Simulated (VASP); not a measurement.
A run of VASP 6.6.1:

The input INCAR:

```
PREC     = Accurate       # precision mode
ENCUT    = 520            # plane-wave cutoff, eV
EDIFF    = 1E-6           # SCF threshold, eV
ISMEAR   = 0              # smearing method
SIGMA    = 0.15           # smearing width, eV
LREAL    = F              # projectors in reciprocal space
LASPH    = T              # aspherical terms in the spheres
NELM     = 100            # most SCF steps
ALGO     = Normal         # electronic algorithm
ISIF     = 2              # what is computed and relaxed
LWAVE    = F              # write WAVECAR
LCHARG   = F              # write CHGCAR
GGA      = PS             # functional
NBANDS   = 20             # bands
```

KPOINTS

```
regular mesh
0
Gamma
  16 16 16
```

Contents of POSCAR:

```
TaRu
1.0
    3.1870000000      0.0000000000      0.1792687500
    0.0000000000      3.1870000000      0.0000000000
    0.1792687500      0.0000000000      3.1870000000
Ta Ru
1 1
Direct
    0.5000000000      0.5000000000      0.5000000000
    0.0000000000      0.0000000000      0.0000000000
```

Potentials or basis: VASP PAW PBE potentials, release 64 (Ta_pv, Ru_pv).

The run is started by

```sh
$ cat potpaw_PBE.64/Ta_pv/POTCAR potpaw_PBE.64/Ru_pv/POTCAR > POTCAR
$ mpirun -np 1 vasp_std > vasp.out
```

Hardware: 1 thread of Intel(R) Xeon(R) Platinum 8259CL CPU @ 2.50GHz (Skylake/Cascade Lake) (shared host).

Question: How long does it take, and how much memory?

Answer: It took 2.7 min on 1 thread of Intel(R) Xeon(R) Platinum 8259CL CPU @ 2.50GHz (Skylake/Cascade Lake), on a shared host, peak memory 0.49 GiB. Counts: scf iterations 13, k points 657.
